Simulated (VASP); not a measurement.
## SnSe with PBE: from relaxation to properties

What structure and properties does PBE give SnSe, and how near are they to the measured ones? The steps: relaxing cell and atoms (PBE), second relaxation, single point with fields (PBE), band structure (PBE), total and projected DOS (PBE), vibrations at Γ (PBE), volume scan with PBE, fit for PBE, optical spectrum (PBE), core-level energies (PBE), bands along the symmetry lines (PBE + SOC) and band structure (HSE06). The start is a cell from a database of measured crystal structures.

Main program and level: VASP 6.6.1; PBE; plane waves and PAW (Sn_d, Se), in the first sound run; inputs show where later runs differ.

The experiments to compare with:

“Direct observation of double valence-band extrema and anisotropic effective masses of the thermoelectric material SnSe” (2017, arxiv:1712.09198) quotes from earlier work for SnSe, orthorhombic Pnma layered (bulk crystal, 295 K): lattice constant a (a (layer stacking direction)) 11.501 Å [literature structure used as calculation input; not this paper's sample]; lattice constant b 4.153 Å [literature structure used as calculation input; not this paper's sample]; lattice constant c 4.445 Å [literature structure used as calculation input; not this paper's sample].

“Giant Room‐Temperature Power Factor in p‐Type Thermoelectric SnSe under High Pressure” (2022, pmc:9284162) reports for SnSe, orthorhombic Pnma layered, by near-infrared absorption spectroscopy (pristine undoped p-type crystal polished to about 20 um, 295 K): band gap (indirect optical gap from absorption edge) 0.83 eV [indirect gap from room-temperature absorption edge of a polished piece about 20 µm thick].

For SnSe, GeS-type orthorhombic (Phase I) (CVT-grown SnSe in DAC, Daphne 7373 medium, 300 K), “Topological Dirac line nodes and superconductivity coexist in SnSe at high pressure” (2016, arxiv:1608.06763) gives, by EOS fit to synchrotron XRD P-V data: bulk modulus (B0, third-order Birch-Murnaghan) 39.8 GPa [equation-of-state fit parameter, correlated with B' and V0; no uncertainty given].

Report form: the programs' logs are mostly left out.

The database entry behind the starting cell differs from later determinations by our own check (an axis about 0.9 % long against later determinations), so it need not match the best structure at ambient conditions.

## Step 1: The structure

Before any relaxation, the start is as follows. Symmetry: Pnma, No. 62, orthorhombic system. The conventional cell has a = 11.420 Å, b = 4.190 Å, c = 4.460 Å, α = 90.00°, β = 90.00°, γ = 90.00°. Nearest to Sn lie 5 Se at 2.69 to 3.32 Å. Nearest to Se lie 5 Sn at 2.69 to 3.32 Å. Farther neighbours and most contacts between anions are not listed.

As a file:

```xyz
8
Lattice="11.4200 0.0000 0.0000 0.0000 4.1900 0.0000 0.0000 0.0000 4.4600" Properties=species:S:1:pos:R:3 pbc="T T T"
Sn    1.4047    1.0475    0.4059
Sn    4.3053    3.1425    2.6359
Sn    7.1147    1.0475    1.8241
Sn   10.0153    3.1425    4.0541
Se    4.0769    1.0475    0.0714
Se    1.6331    3.1425    2.3014
Se    9.7869    1.0475    2.1586
Se    7.3431    3.1425    4.3886
```

## Step 2: Relaxing cell and atoms (PBE)

Properties are meant for the cell that this level of theory prefers, so cell and atoms are relaxed first (ISIF = 3) until forces and stress are small; EDIFFG sets the threshold. PBE, the usual starting point, adds the gradient of the density.

The input, INCAR:

```
SYSTEM = SnSe
PREC = Accurate
ENCUT = 400
EDIFF = 1E-06
NELM = 100
ISMEAR = 0
SIGMA = 0.05
LREAL = .FALSE.
ALGO = Normal
GGA = PE
NBANDS = 49
LORBIT = 11
LWAVE = .FALSE.
LCHARG = .FALSE.
KPAR = 4
IBRION = 2
NSW = 60
ISIF = 3
EDIFFG = -0.01
```

The input, POSCAR:

```
SnSe
1.0
   11.4200000000      0.0000000000      0.0000000000
    0.0000000000      4.1900000000      0.0000000000
    0.0000000000      0.0000000000      4.4600000000
Sn Se
4 4
Direct
    0.1230000000      0.2500000000      0.0910000000
    0.3770000000      0.7500000000      0.5910000000
    0.6230000000      0.2500000000      0.4090000000
    0.8770000000      0.7500000000      0.9090000000
    0.3570000000      0.2500000000      0.0160000000
    0.1430000000      0.7500000000      0.5160000000
    0.8570000000      0.2500000000      0.4840000000
    0.6430000000      0.7500000000      0.9840000000
```

The input, KPOINTS:

```
Automatic mesh
0
Gamma
3 6 6
0 0 0
```

PAW data sets: Sn_d and Se (PBE family, release 64).

Run with:

```
> mpirun -np 4 vasp_std
```

Wall time 28 min (4 MPI ranks of AMD EPYC 7R43, shared host); peak memory 1.4 GiB; 1.8 h of CPU time.

The gap is read on the k-mesh alone, so it is an upper bound where the band edges lie off the mesh. The bonds form layers, held to each other by dispersion, which PBE lacks, so the spacing between them is unreliable. The run keeps the 8 symmetry operations of its start, so it cannot find a distortion of lower symmetry.

The steps of the relaxation (22 of 31):

```tsv
step	energy less that of the first step (eV)	largest force (eV/Å)	pressure (GPa)	volume (Å³)
1	0.0000	0.3270	2.40	213.41
2	-0.0766	0.2172	-0.93	225.94
4	-0.0960	0.0751	0.05	222.10
5	-0.0980	0.0702	0.18	222.09
7	-0.1026	0.0275	-0.10	224.90
8	-0.1036	0.0231	0.08	224.68
10	-0.1045	0.0198	0.03	225.23
11	-0.1047	0.0164	-0.01	225.74
12	-0.1051	0.0243	-0.02	225.88
14	-0.1056	0.0261	-0.01	225.83
15	-0.1066	0.0181	0.06	225.42
17	-0.1069	0.0228	0.16	225.01
18	-0.1071	0.0212	0.13	225.07
20	-0.1079	0.0168	-0.01	225.61
21	-0.1079	0.0226	-0.05	225.74
22	-0.1081	0.0195	-0.03	225.69
24	-0.1084	0.0110	-0.01	225.60
25	-0.1085	0.0108	-0.02	225.72
27	-0.1086	0.0150	0.00	225.61
28	-0.1086	0.0184	0.04	225.45
30	-0.1089	0.0137	0.03	225.46
31	-0.1091	0.0082	0.02	225.48
```

```tsv
conventional cell, symmetrised	before	after	change
a (Å)	11.420	11.771	+3.1 %
b (Å)	4.190	4.208	+0.4 %
c (Å)	4.460	4.552	+2.1 %
volume (Å³/atom)	26.68	28.19	+5.7 %
```

The atoms that moved most (Å, as changes of fractional coordinates times the final cell):

```tsv
atom	dx	dy	dz	length
Sn2	0.026	0.000	0.106	0.109
Sn1	-0.026	0.000	0.106	0.109
Sn4	0.026	0.000	-0.106	0.109
Sn3	-0.026	0.000	-0.106	0.109
Se6	0.023	0.000	0.031	0.039
Se7	-0.023	0.000	-0.031	0.039
Se5	-0.023	0.000	0.031	0.039
Se8	0.023	0.000	-0.031	0.039
```

The relaxed structure:

```xyz
8
Lattice="11.7706 0.0000 0.0000 0.0000 4.2084 0.0000 0.0000 0.0000 4.5519" Properties=species:S:1:pos:R:3 pbc="T T T"
Sn    1.4223    1.0521    0.5206
Sn    4.4630    3.1563    2.7966
Sn    7.3075    1.0521    1.7553
Sn   10.3483    3.1563    4.0313
Se    4.1789    1.0521    0.1042
Se    1.7064    3.1563    2.3801
Se   10.0641    1.0521    2.1717
Se    7.5917    3.1563    4.4477
```

This step gave:

```
electrons                       : 80
bands                           : 49
irreducible k-points            : 32
symmetry operations             : 8
free energy (TOTEN)             : -32.88 eV
Fermi energy                    : 5.134 eV
pressure                        : 0.01564 GPa
metallic                        : no
valence top at k                : 0, 0, 0.3333
conduction bottom at k          : 0, 0.3333, 0
least direct gap at k           : 0, 0.3333, 0
SCF cycles over all ionic steps : 205
gap on the k-mesh               : 0.6183 eV
least direct gap on the k-mesh  : 0.8462 eV
```

It ends with a largest force of 0.008 eV/Å and a pressure of 0.02 GPa. The volume lies +5.7 % from that of the database's start.

## Step 3: Second relaxation

A relaxation keeps the plane waves of the cell it began with, so it is repeated from the new cell, on a basis made for it.

INCAR is that of step 2.

The input, POSCAR:

```
SnSe
1.0
   11.7705572083      0.0000000000      0.0000000000
    0.0000000000      4.2084441490      0.0000000000
    0.0000000000      0.0000000000      4.5518885864
Sn Se
4 4
Direct
    0.1208318900      0.2500000000      0.1143766149
    0.3791681100      0.7500000000      0.6143766149
    0.6208318900      0.2500000000      0.3856233851
    0.8791681100      0.7500000000      0.8856233851
    0.3550258800      0.2500000000      0.0228914669
    0.1449741200      0.7500000000      0.5228914669
    0.8550258800      0.2500000000      0.4771085331
    0.6449741200      0.7500000000      0.9771085331
```

KPOINTS is that of step 2.

Run with:

```
> mpirun -np 4 vasp_std
```

Run time: 5.6 min. Hardware: 4 MPI ranks; peak memory 1.4 GiB.

Relaxation path:

```tsv
step	energy less that of the first step (eV)	largest force (eV/Å)	pressure (GPa)	volume (Å³)
1	0.0000	0.0085	0.05	225.48
2	-0.0001	0.0105	0.01	225.77
3	-0.0001	0.0131	-0.02	225.88
4	-0.0001	0.0131	-0.01	225.83
5	-0.0001	0.0103	-0.01	225.90
6	-0.0002	0.0065	-0.01	226.08
```

```tsv
conventional cell, symmetrised	before	after	change
a (Å)	11.771	11.783	+0.1 %
b (Å)	4.208	4.210	+0.0 %
c (Å)	4.552	4.557	+0.1 %
volume (Å³/atom)	28.19	28.26	+0.3 %
```

The relaxed structure:

```xyz
8
Lattice="11.7834 0.0000 0.0000 0.0000 4.2098 0.0000 0.0000 0.0000 4.5574" Properties=species:S:1:pos:R:3 pbc="T T T"
Sn    1.4270    1.0525    0.5212
Sn    4.4647    3.1574    2.7999
Sn    7.3187    1.0525    1.7575
Sn   10.3564    3.1574    4.0363
Se    4.1820    1.0525    0.1057
Se    1.7096    3.1574    2.3844
Se   10.0737    1.0525    2.1731
Se    7.6013    3.1574    4.4518
```

Numbers from this step:

* free energy (TOTEN): -32.89 eV
* Fermi energy: 5.094 eV
* pressure: -0.01384 GPa
* SCF cycles over all ionic steps: 41
* gap on the k-mesh: 0.6222 eV
* least direct gap on the k-mesh: 0.8526 eV

It ends with a largest force of 0.007 eV/Å and a pressure of -0.01 GPa.

## Step 4: Single point with fields (PBE)

The relaxed cell gets a fresh self-consistent run, on a basis set for its own volume, to fix the density and to check the remaining stress.

INCAR, as its differences from that of step 3:

```diff
@@ -13,7 +13,5 @@
 LWAVE = .FALSE.
-LCHARG = .FALSE.
-KPAR = 4
-IBRION = 2
-NSW = 60
-ISIF = 3
-EDIFFG = -0.01
+LCHARG = .TRUE.
+ISIF = 2
+LELF = .TRUE.
+LVHAR = .TRUE.
```

The input, POSCAR:

```
SnSe
1.0
   11.7833702455      0.0000000000      0.0000000000
    0.0000000000      4.2098228074      0.0000000000
    0.0000000000      0.0000000000      4.5574418233
Sn Se
4 4
Direct
    0.1211042411      0.2500000000      0.1143565920
    0.3788957589      0.7500000000      0.6143565920
    0.6211042411      0.2500000000      0.3856434080
    0.8788957589      0.7500000000      0.8856434080
    0.3549099426      0.2500000000      0.0231832768
    0.1450900574      0.7500000000      0.5231832768
    0.8549099426      0.2500000000      0.4768167232
    0.6450900574      0.7500000000      0.9768167232
```

KPOINTS is that of step 3.

Run with:

```
> mpirun -np 4 vasp_std
```

Wall time 2 min (4 MPI ranks); peak memory 0.67 GiB; 7.8 min of CPU time.

Numbers from this step:

* SCF cycles: 13
* bands: 52
* Fermi energy: 5.037 eV
* pressure: -0.02955 GPa

Valence electrons inside each PAW sphere by angular momentum. Sphere charges, by row:

```tsv
atom	s (e)	p (e)	d (e)	tot (e)
Sn1	1.351	0.727	9.986	12.06
Sn2	1.351	0.727	9.986	12.06
Sn3	1.351	0.727	9.986	12.06
Sn4	1.351	0.727	9.986	12.06
Se5	1.472	2.314	0.022	3.808
Se6	1.472	2.314	0.022	3.808
Se7	1.472	2.314	0.022	3.808
Se8	1.472	2.314	0.022	3.808
```

ELF in the ac plane at fractional y = 0.250, with atoms of Sn and Se within 0.2 Å of it. It is the smooth field of the valence electrons, not physical close to the nuclei.

Ten even steps from '0' (0.02) to '9' (0.89), each cell a mean:
```
565544336987899720000000000000001
255543225789997410000000001222100
012321002578764100011100024665410
000000000134431002444321257898751
000000000001100025655432479889974
100000000000000036643343589768995
101111100000000145522134589768995
122332111234431135522123489999983
234333323578985223431233358999851
354111335899999512343331125676421
553131347998899720122211001221102
565212447985699830001100000000002
```
Columns run along a (11.8 Å), rows up along c (4.6 Å). Atoms in or near the plane, at fractional coordinates: Sn at (0.12, 0.11), Sn at (0.62, 0.39), Se at (0.35, 0.02), Se at (0.85, 0.48).

Electrostatic potential energy in the ac plane at fractional y = 0.250, with atoms of Sn and Se within 0.2 Å of it. With pseudopotentials it is smooth inside the atoms' cores, unlike the true potential.

Values in eV, 7 rows by 16 columns, each cell a mean:
```
  1 -16 -19  -1  -7 -38 -29   1   4   4   3   4   4   3   3   3
  3   2   1   3   2  -2  -1   3   4   3   2   3   3   0   1   3
  4   4   3   4   4   3   3   3   1  -8 -11   0  -4 -32 -22   1
  3   2   2   3   4   3   3   3  -6 -59 -66 -12 -15 -36 -38  -1
  0 -13 -16  -1   3   2   2   3  -8 -69 -74 -16  -5 -33 -23   1
 -7 -63 -70 -13  -3 -24 -16   2  -1 -22 -26  -3   2   0   1   3
 -8 -67 -74 -14 -15 -37 -38  -1   3   1   1   2   4   3   3   3
```
Columns run along a (11.8 Å; values clipped at the 3rd and 97th percentile), rows up along c (4.6 Å). Atoms in or near the plane, at fractional coordinates: Sn at (0.12, 0.11), Sn at (0.62, 0.39), Se at (0.35, 0.02), Se at (0.85, 0.48).

Valence density in the ac plane at fractional y = 0.250, with atoms of Sn and Se within 0.2 Å of it. It is the smooth field of the valence electrons, not physical close to the nuclei.

Ten steps, logarithmic in the rise over the least value, from '0' (0 e/Å³) to '9' (11 e/Å³), each cell a mean:
```
123554222343343200000000000000000
011222111234432100000000000000000
000000000122221000000000001122100
000000000011110000011110112333210
000000000000000001233321123444321
000000000000000002367752234313431
000111000000000012589973234313431
012232100011110012589973234444421
124665311122321112468752122333211
136897522334442111234421111121100
147998533443343210011110000000000
136887423441144200000000000000000
```
Columns run along a (11.8 Å), rows up along c (4.6 Å). Atoms in or near the plane, at fractional coordinates: Sn at (0.12, 0.11), Sn at (0.62, 0.39), Se at (0.35, 0.02), Se at (0.85, 0.48).

In this run the pressure is -0.03 GPa, small enough to go on.

## Step 5: Band structure (PBE)

The mesh alone shows little of the dispersion and can miss band extrema, so KPOINTS_OPT adds a path through the symmetry points after the self-consistent cycle.

The input, INCAR:

```
SYSTEM = SnSe
PREC = Accurate
ENCUT = 400
EDIFF = 1E-06
NELM = 100
ISMEAR = 0
SIGMA = 0.05
LREAL = .FALSE.
ALGO = Normal
GGA = PE
NBANDS = 61
LORBIT = 11
LWAVE = .FALSE.
LCHARG = .FALSE.
KPAR = 4
```

POSCAR is that of step 4.

KPOINTS is that of step 4.

The input, KPOINTS_OPT:

```
Line mode
12
Line-mode
Reciprocal
  0.00000000   0.00000000   0.00000000 GAMMA
  0.00000000   0.50000000   0.00000000 X

  0.00000000   0.50000000   0.00000000 X
  0.00000000   0.50000000   0.50000000 S

  0.00000000   0.50000000   0.50000000 S
  0.00000000   0.00000000   0.50000000 Y

  0.00000000   0.00000000   0.50000000 Y
  0.00000000   0.00000000   0.00000000 GAMMA

  0.00000000   0.00000000   0.00000000 GAMMA
  0.50000000   0.00000000   0.00000000 Z

  0.50000000   0.00000000   0.00000000 Z
  0.50000000   0.50000000   0.00000000 U

  0.50000000   0.50000000   0.00000000 U
  0.50000000   0.50000000   0.50000000 R

  0.50000000   0.50000000   0.50000000 R
  0.50000000   0.00000000   0.50000000 T

  0.50000000   0.00000000   0.50000000 T
  0.50000000   0.00000000   0.00000000 Z

  0.00000000   0.00000000   0.50000000 Y
  0.50000000   0.00000000   0.50000000 T

  0.50000000   0.50000000   0.00000000 U
  0.00000000   0.50000000   0.00000000 X

  0.00000000   0.50000000   0.50000000 S
  0.50000000   0.50000000   0.50000000 R
```

Run with:

```
> mpirun -np 4 vasp_std
```

Run time: 8.8 min. Hardware: 4 MPI ranks; peak memory 2 GiB.

Spin-orbit coupling is off here; with elements this heavy it splits and shifts levels by tenths of an eV or more.

Numbers from this step:

* bands: 61
* Fermi energy: 5.033 eV
* pressure: -0.02845 GPa
* least gap on mesh and path: 0.6222 eV
* least direct gap on mesh and path: 0.8526 eV

Electronic bands along the path, in eV, zero at the valence-band top; v1 is the highest filled band, c1 the lowest empty one:

```tsv
point	v4	v3	v2	v1	c1	c2	c3	c4
Γ	-1.48	-1.13	-0.64	-0.45	0.80	2.78	2.97	3.02
0.55 of the way	-1.37	-0.81	-0.66	-0.31	0.95	1.22	2.11	2.37
X	-0.90	-0.90	-0.81	-0.81	1.12	1.12	1.23	1.23
0.55 of the way	-1.99	-1.99	-0.93	-0.93	1.53	1.53	3.06	3.06
S	-2.12	-2.12	-1.29	-1.29	2.62	2.62	3.03	3.03
0.55 of the way	-1.27	-1.27	-0.73	-0.73	1.42	1.42	2.82	2.82
Y	-0.75	-0.75	-0.23	-0.23	1.26	1.26	1.63	1.63
0.55 of the way	-1.18	-1.07	-0.50	-0.40	1.01	1.55	2.37	2.50
Γ	-1.48	-1.13	-0.64	-0.45	0.80	2.78	2.97	3.02
0.45 of the way	-1.53	-1.52	-0.59	-0.45	1.36	2.69	2.82	3.07
Z	-1.71	-1.71	-0.49	-0.49	2.50	2.50	2.68	2.68
0.45 of the way	-1.47	-1.47	-0.49	-0.49	1.86	1.86	2.57	2.57
U	-0.97	-0.97	-0.97	-0.97	1.41	1.41	1.41	1.41
0.45 of the way	-1.37	-1.37	-1.37	-1.37	2.22	2.22	2.22	2.22
R	-1.45	-1.45	-1.45	-1.45	2.54	2.54	2.54	2.54
0.45 of the way	-1.66	-1.66	-1.14	-1.14	2.33	2.33	3.12	3.12
T	-0.45	-0.45	-0.26	-0.26	1.25	1.25	1.68	1.68
0.45 of the way	-1.14	-1.14	-0.51	-0.51	1.77	1.77	2.55	2.55
Z	-1.71	-1.71	-0.49	-0.49	2.50	2.50	2.68	2.68
jump to Y	-0.75	-0.75	-0.23	-0.23	1.26	1.26	1.63	1.63
0.55 of the way	-0.55	-0.55	-0.23	-0.23	1.22	1.22	1.71	1.71
T	-0.45	-0.45	-0.26	-0.26	1.25	1.25	1.68	1.68
jump to U	-0.97	-0.97	-0.97	-0.97	1.41	1.41	1.41	1.41
0.55 of the way	-0.98	-0.98	-0.86	-0.86	1.21	1.21	1.37	1.37
X	-0.90	-0.90	-0.81	-0.81	1.12	1.12	1.23	1.23
jump to S	-2.12	-2.12	-1.29	-1.29	2.62	2.62	3.03	3.03
```

Of the projections kept (Sn, Se), the largest for each band there; the rest of the weight can lie on other orbitals:

```tsv
point	v4	v3	v2	v1	c1	c2	c3	c4
Γ	Se 0.83	Se 0.62	Se 0.76	Se 0.72	Sn 0.87	Sn 0.69	Sn 0.63	Sn 0.62
X	Sn 0.50	Sn 0.50	Sn 0.50	Sn 0.50	Sn 0.68	Sn 0.68	Sn 0.60	Sn 0.60
S	Se 0.58	Se 0.58	Se 0.69	Se 0.69	Sn 0.67	Sn 0.67	Se 0.51	Se 0.51
Y	Sn 0.52	Sn 0.52	Se 0.53	Se 0.53	Sn 0.70	Sn 0.70	Sn 0.56	Sn 0.56
Γ	Se 0.83	Se 0.62	Se 0.76	Se 0.72	Sn 0.87	Sn 0.69	Sn 0.63	Sn 0.62
Z	Se 0.81	Se 0.81	Se 0.76	Se 0.76	Sn 0.65	Sn 0.65	Sn 0.72	Sn 0.72
```

The path finds the gap of the mesh within 0.02 eV, so the mesh comes close to both band edges.

## Step 6: Total and projected DOS (PBE)

Here the states are counted by energy and projected on the atoms. The mesh is finer than in the run before.

INCAR, as its differences from that of step 5:

```diff
@@ -5,3 +5,3 @@
 NELM = 100
-ISMEAR = 0
+ISMEAR = -5
 SIGMA = 0.05
@@ -15 +15,2 @@
 KPAR = 4
+NEDOS = 2001
```

POSCAR is that of step 5.

The input, KPOINTS:

```
Automatic mesh
0
Gamma
4 9 9
0 0 0
```

Run with:

```
> mpirun -np 4 vasp_std
```

Wall time 5.3 min (4 MPI ranks); peak memory 2.3 GiB; 19 min of CPU time.

This step gave:

| Quantity | Value |
| --- | --- |
| irreducible k-points | 75 |
| free energy (TOTEN) | -32.88 eV |
| Fermi energy | 4.819 eV |
| pressure | -0.03299 GPa |
| gap on the k-mesh | 0.6223 eV |
| least direct gap on the k-mesh | 0.8530 eV |

The density of states has structure finer than the step of the table below, so its rows give means over 0.5 eV, whole bins alone (the curve runs from -12.0 to 2.42 eV). Peaks (eV: height): total -6.42: 8.23, -2.35: 7.53, -1.72: 9.22, -0.59: 7.81; Se p -6.42: 0.841, -1.72: 3.84, -1.23: 2.49, -0.53: 3.03; Sn p -3.05: 0.883, -1.79: 0.862, -1.23: 0.738, 1.79: 1.67; Sn s -6.78: 2.74, -6.42: 4.03, -0.59: 1.08; Se s -6.42: 0.387, -2.28: 0.0477, 1.65: 0.210.

States under -12.0 eV and over 2.4 eV are left out. Table of density of states by energy, zero at the valence-band top; means over each step; values in states/eV/cell:

```tsv
energy (eV)	total	Se p	Sn p	Sn s	Se s	Sn d	Se d
-8.5	0	0	0	0	0	0	0
-8.0	0.00490	4.1e-4	1.8e-5	0.00232	9.4e-5	8.0e-6	5.6e-6
-7.5	2.56	0.222	0.0124	1.25	0.0562	0.00436	0.00593
-7.0	5.21	0.472	0.0447	2.60	0.147	0.00856	0.0168
-6.5	5.52	0.554	0.0748	2.70	0.259	0.0111	0.0178
-6.0	1.75	0.165	0.0203	0.813	0.179	0.00415	0.00209
-5.5	0.909	0.0713	0.0115	0.431	0.126	0.00119	5.5e-4
-5.0	0.0998	0.00797	0.00106	0.0474	0.0152	4.6e-5	2.0e-6
-4.5	1.10	0.292	0.159	0.0242	0.00574	0.00465	0.00120
-4.0	3.98	1.12	0.555	0.0951	0.0195	0.0248	0.00704
-3.5	5.00	1.54	0.680	0.0984	0.0284	0.0409	0.0109
-3.0	6.33	2.13	0.819	0.128	0.0372	0.0641	0.0161
-2.5	6.58	2.40	0.790	0.156	0.0390	0.0795	0.0201
-2.0	7.06	2.80	0.727	0.208	0.0337	0.101	0.0208
-1.5	6.24	2.50	0.598	0.342	0.0243	0.0910	0.0171
-1.0	6.22	2.15	0.663	0.737	0.0428	0.0662	0.0186
-0.5	5.44	2.05	0.449	0.759	0.0300	0.0545	0.0150
0.0	0.192	0.0778	0.00967	0.0304	6.8e-4	0.00231	4.5e-4
0.5	0.00467	4.4e-4	0.00121	2.3e-4	3.0e-4	4.4e-5	2.8e-5
1.0	1.42	0.134	0.393	0.0824	0.0663	0.0149	0.0239
1.5	4.30	0.457	1.23	0.206	0.177	0.0489	0.0772
2.0	4.89	0.577	1.48	0.155	0.163	0.0635	0.0970
```

The gap on this mesh is 0.62 eV. In the top eV of the valence band the largest shares in the PAW spheres are Se p 37 %, Sn s 14 % and Sn p 9 %; in the lowest eV of the conduction band, Sn p 28 %, Se p 10 % and Sn s 5 %. The rest lies in smaller channels or between the spheres.

(Continued in part 2 of 3.)

[Lines on the potential files, build, host, timing and source positions are cut from VASP's logs without a mark.]

[Logs are printed without paths, hosts, clocks, repeated set-up lines and the standing remarks that a program may print on its own settings, such as how far it seeks lower states.]

[Hosts, paths, dates, database ids (printed as entryN), source tags and the programs' standing remarks are cut or masked in the printed files.]

[A measured line is paired with the nearest computed mode of its activity, which favours agreement.]

[In band tables of VASP the shares of atoms and orbitals are scaled to a sum of 1 inside the atoms' spheres.]
